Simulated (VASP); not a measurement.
# Li2Ga (Cmcm) in VASP: single point with PBEsol

Aim: the single point of Li2Ga with PBEsol.

Program: VASP 6.6.1. These are calculated values, not measurements. Logs are shortened: lines on timing, memory, paths and dates and some standing lists are left out, and cuts for length are marked.

### Step 1. The cell of the first run

It takes space group Cmcm (No. 63, orthorhombic). The conventional cell has a = 4.469 Å, b = 9.358 Å, c = 4.296 Å, α = 90.00°, β = 90.00°, γ = 90.00°. Within 3.5 Å of Li (site symmetry m2m) lie 7 Li at 2.66 to 3.24 Å and 7 Ga at 2.71 to 3.14 Å. Li (site symmetry m2m) has 5 Ga at 2.64 to 2.98 Å and 9 Li at 2.66 to 3.24 Å within 3.5 Å. Within 3.4 Å of Ga (site symmetry m2m) lie 2 Ga at 2.59 Å and 12 Li at 2.64 to 3.14 Å.

### Step 2. Single point, PBEsol

Input file INCAR:

```
SYSTEM = Li2Ga
  PREC = Accurate
  ENCUT = 520
  EDIFF = 1E-6
  ISMEAR = -1
  SIGMA = 0.05
  LREAL = .FALSE.
  LASPH = .TRUE.
  NELM = 80
  ALGO = Normal
  ISIF = 2
  LWAVE = .FALSE.
  LCHARG = .FALSE.
  GGA = PS
  NBANDS = 28
```

Input file KPOINTS:

```
Automatic mesh
0
G
  10 10 9
  0 0 0
```

Input file POSCAR:

```
Li2Ga
1.0
    2.2344501211     -4.6788246958      0.0000000000
    2.2344501211      4.6788246958      0.0000000000
    0.0000000000      0.0000000000      4.2961329536
Li Ga
4 2
Direct
    0.4127910058      0.5872089942      0.7500000000
    0.5872089942      0.4127910058      0.2500000000
    0.2407855534      0.7592144466      0.2500000000
    0.7592144466      0.2407855534      0.7500000000
    0.0775647626      0.9224352374      0.7500000000
    0.9224352374      0.0775647626      0.2500000000
```

Potentials or basis: VASP PAW PBE potentials, release 64 (Li_sv, Ga_d).

Command:

```bash
cat potpaw_PBE.64/Li_sv/POTCAR potpaw_PBE.64/Ga_d/POTCAR > POTCAR
mpirun -np 1 vasp_std > vasp.out
```

OUTCAR:

```text
SYSTEM = Li2Ga
   PREC = Accurate
   ENCUT = 520
   EDIFF = 1E-6
   ISMEAR = -1
   LREAL = .FALSE.
   LASPH = .TRUE.
   NELM = 80
   ISIF = 2
   GGA = PS

 ion  position               nearest neighbor table
   1  0.413  0.587  0.750-   5 2.71   5 2.71
   2  0.587  0.413  0.250-   6 2.71   6 2.71
   3  0.241  0.759  0.250-   5 2.64   5 2.64
   4  0.759  0.241  0.750-   6 2.64   6 2.64
   5  0.078  0.922  0.750-   6 2.59   6 2.59   3 2.64   3 2.64   1 2.71   1 2.71
   6  0.922  0.078  0.250-   5 2.59   5 2.59   4 2.64   4 2.64   2 2.71   2 2.71

  LATTYP: Found a base centered orthorhombic cell.
 ALAT       =     4.4689002422
 B/A-ratio  =     2.0939490444
 C/A-ratio  =     0.9613400883

  Lattice vectors:

 A1 = (   2.2344501211,  -4.6788246958,   0.0000000000)
 A2 = (   2.2344501211,   4.6788246958,   0.0000000000)
 A3 = (   0.0000000000,   0.0000000000,   4.2961329536)

Analysis of symmetry for initial positions (statically):
=====================================================================
 Subroutine PRICEL returns:
 Original cell was already a primitive cell.

 Routine SETGRP: Setting up the symmetry group for a
 base centered orthorhombic supercell.

 Subroutine GETGRP returns: Found  8 space group operations
 (whereof  4 operations were pure point group operations)
 out of a pool of  8 trial point group operations.

The static configuration has the point symmetry C_2h.
 The point group associated with its full space group is D_2h.

Analysis of symmetry for dynamics (positions and initial velocities):
=====================================================================
 Subroutine PRICEL returns:
 Original cell was already a primitive cell.

 Routine SETGRP: Setting up the symmetry group for a
 base centered orthorhombic supercell.

 Subroutine GETGRP returns: Found  8 space group operations
 (whereof  4 operations were pure point group operations)
 out of a pool of  8 trial point group operations.

The dynamic configuration has the point symmetry C_2h.
 The point group associated with its full space group is D_2h.

 Subroutine INISYM returns: Found  8 space group operations
 (whereof  4 operations are pure point group operations),
 and found     1 'primitive' translations

----------------------------------------------------------------------------------------

                                     Primitive cell

  volume of cell :      89.8287

  direct lattice vectors                    reciprocal lattice vectors
     2.234450121 -4.678824696  0.000000000     0.223768701 -0.106864444  0.000000000
     2.234450121  4.678824696  0.000000000     0.223768701  0.106864444  0.000000000
     0.000000000  0.000000000  4.296132954     0.000000000  0.000000000  0.232767470

  length of vectors
     5.184994492  5.184994492  4.296132954     0.247976694  0.247976694  0.232767470

  position of ions in fractional coordinates (direct lattice)
     0.412791006  0.587208994  0.750000000
     0.587208994  0.412791006  0.250000000
     0.240785553  0.759214447  0.250000000
     0.759214447  0.240785553  0.750000000
     0.077564763  0.922435237  0.750000000
     0.922435237  0.077564763  0.250000000

  ion indices of the primitive-cell ions
   primitive index   ion index
                 1           1
                 2           2
                 3           3
                 4           4
                 5           5
                 6           6

----------------------------------------------------------------------------------------

 KPOINTS: Automatic mesh

Automatic generation of k-mesh.
 Grid dimensions read from file:
 generate k-points for:   10   10    9

 Generating k-lattice:

  Cartesian coordinates                     Fractional coordinates (reciprocal lattice)
     0.022376870 -0.010686444  0.000000000     0.100000000 -0.000000000  0.000000000
     0.022376870  0.010686444  0.000000000    -0.000000000  0.100000000  0.000000000
     0.000000000  0.000000000  0.025863052     0.000000000  0.000000000  0.111111111

  Length of vectors
     0.024797669  0.024797669  0.025863052

  Shift w.r.t. Gamma in fractional coordinates (k-lattice)
     0.000000000  0.000000000  0.000000000

 Subroutine IBZKPT returns following result:
 ===========================================

 Found    155 irreducible k-points:

 Following reciprocal coordinates:
            Coordinates               Weight
  0.000000  0.000000  0.000000      1.000000
  0.100000  0.000000  0.000000      4.000000
  0.200000  0.000000  0.000000      4.000000
  0.300000  0.000000  0.000000      4.000000
  0.400000 -0.000000  0.000000      4.000000
  0.500000 -0.000000  0.000000      2.000000
[... 16 lines left out ...]
  0.300000  0.300000  0.000000      2.000000
  0.400000  0.300000  0.000000      4.000000
 [... further k-points ...]
   k-points           NKPTS =    155   k-points in BZ     NKDIM =    155   number of bands    NBANDS=     28
   number of dos      NEDOS =    301   number of ions     NIONS =      6
   total plane-waves  NPLWV =  51200
   dimension x,y,z NGX =    40 NGY =   40 NGZ =   32
   dimension x,y,z NGXF=    80 NGYF=   80 NGZF=   64
   ions per type =               4   2
   NGX,Y,Z   is equivalent  to a cutoff of  12.83, 12.83, 12.38 a.u.
   NGXF,Y,Z  is equivalent  to a cutoff of  25.65, 25.65, 24.77 a.u.
 SYSTEM =  Li2Ga
   PREC   = accura    normal or accurate (medium, high low for compatibility)
   ISTART =      0    job   : 0-new  1-cont  2-samecut
   ICHARG =      2    charge: 1-file 2-atom 10-const
   ISPIN  =      1    spin polarized calculation?
   LNONCOLLINEAR =      F non collinear calculations
   LSORBIT =      F    spin-orbit coupling
   LASPH  =      T    aspherical Exc in radial PAW
   ENCUT  =  520.0 eV  38.22 Ry    6.18 a.u.   9.64  9.64  7.99*2*pi/ulx,y,z
   NELM   =     80;   NELMIN=  2; NELMDL= -5     # of ELM steps
   EDIFF  = 0.1E-05   stopping-criterion for ELM
   LREAL  =      F    real-space projection
   EDIFFG = 0.1E-04   stopping-criterion for IOM
   NSW    =      0    number of steps for IOM
   IBRION =     -1    ionic relax: 0-MD 1-quasi-New 2-CG
   NFREE  =      0    steps in history (QN), initial steepest desc. (CG)
   ISIF   =      2    stress and relaxation
   ISYM   =      2    0-nonsym 1-usesym 2-fastsym
   POTIM  = 0.5000    time-step for ionic-motion
   TEBEG  =    0.0;   TEEND  =   0.0 temperature during run
   PSTRESS=    0.0 pullay stress
   NELECT =      38.0000    total number of electrons
   NUPDOWN=      -1.0000    fix difference up-down
   EMIN   =  10.00;   EMAX   =-10.00  energy-range for DOS
   EFERMI =   0.00;   METHOD = LEGACY
   ISMEAR =    -1;   SIGMA  =   0.05  broadening in eV -4-tet -1-fermi 0-gaus
   EFERMI_NEDOS =   21; number of points for ismear=-14 and -15
   IALGO  =     38    algorithm
   IMIX   =      4    mixing-type and parameters
     AMIX     =   0.40;   BMIX     =  1.00
     AMIX_MAG =   1.60;   BMIX_MAG =  1.00
  volume/ion in A,a.u.               =      14.97       101.03
  Fermi-wavevector in a.u.,A,eV,Ry     =   1.228941  2.322361 20.548819  1.510296
  Thomas-Fermi vector in A             =   2.363847
   LORBIT       =      0    0 simple, 1 ext, 2 COOP (PROOUT), +10 PAW based schemes
   GGA     = PS    functional components
   LHFCALC =     F    Hartree Fock is set to
   AEXX    =    0.0000 exact exchange contribution
   IVDW    =     0    specifies the selected vdW correction
   LEPSILON=     F    determine dielectric tensor
   LRPA    =     F    only Hartree local field effects (RPA)
 non-spin polarized calculation
  energy-cutoff  :      520.00
  volume of cell :       89.83
 maximum number of plane-waves:      2442
   NGX = 19   NGY = 19   NGZ = 15

 number of electron      38.0000010 magnetization

 Free energy of the ion-electron system (eV)
  ---------------------------------------------------
  ext. energy  EPLUGINS =         0.00000000
  ---------------------------------------------------
  free energy    TOTEN  =       -16.41174748 eV

  energy without entropy =      -16.39858668  energy(sigma->0) =      -16.40516708

 E-fermi :   3.1893     XC(G=0):  -9.3853

 val. band max:        3.1862917383   @ k =   0.3000   0.2000   0.2222
 cond. band min:       3.1996556522   @ k =   0.4000   0.3000   0.0000
 fundamental gap:      0.0133639139
 Fermi energy:         3.1893262441

 k-point     1 :       0.0000    0.0000    0.0000
  band No.  band energies     occupation
      1     -42.2604      2.00000
      2     -42.2320      2.00000
      3     -41.9981      2.00000
      4     -41.9892      2.00000
      5     -11.3200      2.00000
      6     -11.2597      2.00000
[... 20 lines left out ...]
     27      10.5068      0.00000
     28      10.6997      0.00000

 k-point     2 :       0.1000    0.0000    0.0000
  band No.  band energies     occupation
      1     -42.2601      2.00000
      2     -42.2321      2.00000
      3     -41.9980      2.00000
      4     -41.9895      2.00000
      5     -11.3198      2.00000
      6     -11.2591      2.00000
[... 20 lines left out ...]
     27      10.2018      0.00000
     28      10.4309      0.00000

 k-point     3 :       0.2000    0.0000    0.0000
  band No.  band energies     occupation
      1     -42.2595      2.00000
      2     -42.2322      2.00000
      3     -41.9975      2.00000
      4     -41.9903      2.00000
      5     -11.3191      2.00000
      6     -11.2573      2.00000
[... 20 lines left out ...]
     27       9.6264      0.00000
     28      10.4802      0.00000

 k-point     4 :       0.3000    0.0000    0.0000
  band No.  band energies     occupation
      1     -42.2587      2.00000
      2     -42.2323      2.00000
      3     -41.9968      2.00000
      4     -41.9916      2.00000
      5     -11.3183      2.00000
      6     -11.2550      2.00000
[... 20 lines left out ...]
     27       9.5547      0.00000
     28      10.7426      0.00000

 k-point     5 :       0.4000   -0.0000    0.0000
  band No.  band energies     occupation
      1     -42.2580      2.00000
      2     -42.2325      2.00000
      3     -41.9957      2.00000
      4     -41.9930      2.00000
      5     -11.3177      2.00000
      6     -11.2532      2.00000
[... 20 lines left out ...]
     27      10.2557      0.00000
     28      10.9810      0.00000

 k-point     6 :       0.5000   -0.0000    0.0000
  band No.  band energies     occupation
      1     -42.2578      2.00000
      2     -42.2325      2.00000
      3     -41.9945      2.00000
      4     -41.9944      2.00000
      5     -11.3174      2.00000
      6     -11.2525      2.00000
[... 463 lines left out ...]
      5     -11.3178      2.00000
      6     -11.2586      2.00000
[... 20 lines left out ...]
     27      10.0207      0.00000
     28      11.7519      0.00000

 k-point    22 :      -0.2000    0.2000    0.0000
  band No.  band energies     occupation
      1     -42.2593      2.00000
      2     -42.2330      2.00000
      3     -41.9981      2.00000
      4     -41.9892      2.00000
      5     -11.3185      2.00000
      6     -11.2594      2.00000
[... 20 lines left out ...]
     27       9.9396      0.00000
     28      11.4833      0.00000

 k-point    23 :       0.3000    0.3000    0.0000
  band No.  band energies     occupation
      1     -42.2573      2.00000
      2     -42.2331      2.00000
      3     -41.9958      2.00000
      4     -41.9930      2.00000
      5     -11.3168      2.00000
      6     -11.2530      2.00000
[... 20 lines left out ...]
     27      10.9096      0.00000
     28      11.8659      0.00000

 k-point    24 :       0.4000    0.3000    0.0000
  band No.  band energies     occupation
      1     -42.2572      2.00000
      2     -42.2338      2.00000
      3     -41.9969      2.00000
      4     -41.9915      2.00000
      5     -11.3164      2.00000
      6     -11.2545      2.00000
[... 20 lines left out ...]
     27      10.2475      0.00000
     28      12.2545      0.00000

 [... further k-points ...]

------------------------ aborting loop because EDIFF is reached ----------------------------------------

  FORCE on cell =-STRESS in cart. coord.  units (eV):
  Direction    XX          YY          ZZ          XY          YZ          ZX
  --------------------------------------------------------------------------------------
  -------------------------------------------------------------------------------------
  Total       -0.0445462     -0.0469734     -0.0362296      0.0000000     -0.0000000      0.0000000
  in kB       -0.7945215     -0.8378136     -0.6461876      0.0000000     -0.0000000      0.0000000
  external PRESSURE =      -0.7595076 kB  Pullay stress =       0.0000000 kB

 VOLUME and BASIS-vectors are now :
 -----------------------------------------------------------------------------
  energy-cutoff  :      520.00
  volume of cell :       89.83
      direct lattice vectors                 reciprocal lattice vectors
     2.234450121 -4.678824696  0.000000000     0.223768701 -0.106864444  0.000000000
     2.234450121  4.678824696  0.000000000     0.223768701  0.106864444  0.000000000
     0.000000000  0.000000000  4.296132954     0.000000000  0.000000000  0.232767470

 POSITION                                       TOTAL-FORCE (eV/Angst)
 -----------------------------------------------------------------------------------
      2.23445      0.81607      3.22210         0.000000      0.000712     -0.000000
      2.23445     -0.81607      1.07403         0.000000     -0.000712     -0.000000
      2.23445      2.42564      1.07403         0.000000      0.000904     -0.000000
      2.23445     -2.42564      3.22210         0.000000     -0.000904     -0.000000
      2.23445      3.95300      3.22210         0.000000     -0.000619     -0.000000
      2.23445     -3.95300      1.07403         0.000000      0.000619      0.000000
 -----------------------------------------------------------------------------------
    total drift:                               -0.000000     -0.000000      0.000000

  FREE ENERGIE OF THE ION-ELECTRON SYSTEM (eV)
  ---------------------------------------------------
  free  energy   TOTEN  =       -16.4117474763 eV

  energy  without entropy=      -16.3985866782  energy(sigma->0) =      -16.40516708
```

Wall time 4.3 min (1 thread of Intel Xeon Platinum 8259CL at 2.50GHz (Skylake/Cascade Lake), shared host); peak memory 0.43 GiB.

What came out:

```yaml
Free_energy: -16.4117 eV
Band_gap_on_the_k_mesh: zero (bands 19 and 20 overlap by 2.97 eV)
```

Caveat: the cutoff is under 1.25 times the usual one of these potentials, so pressure, stress and relaxed cells hold a basis-set (Pulay) error; the PAW data sets were made with another functional, which shifts forces and pressure a little.
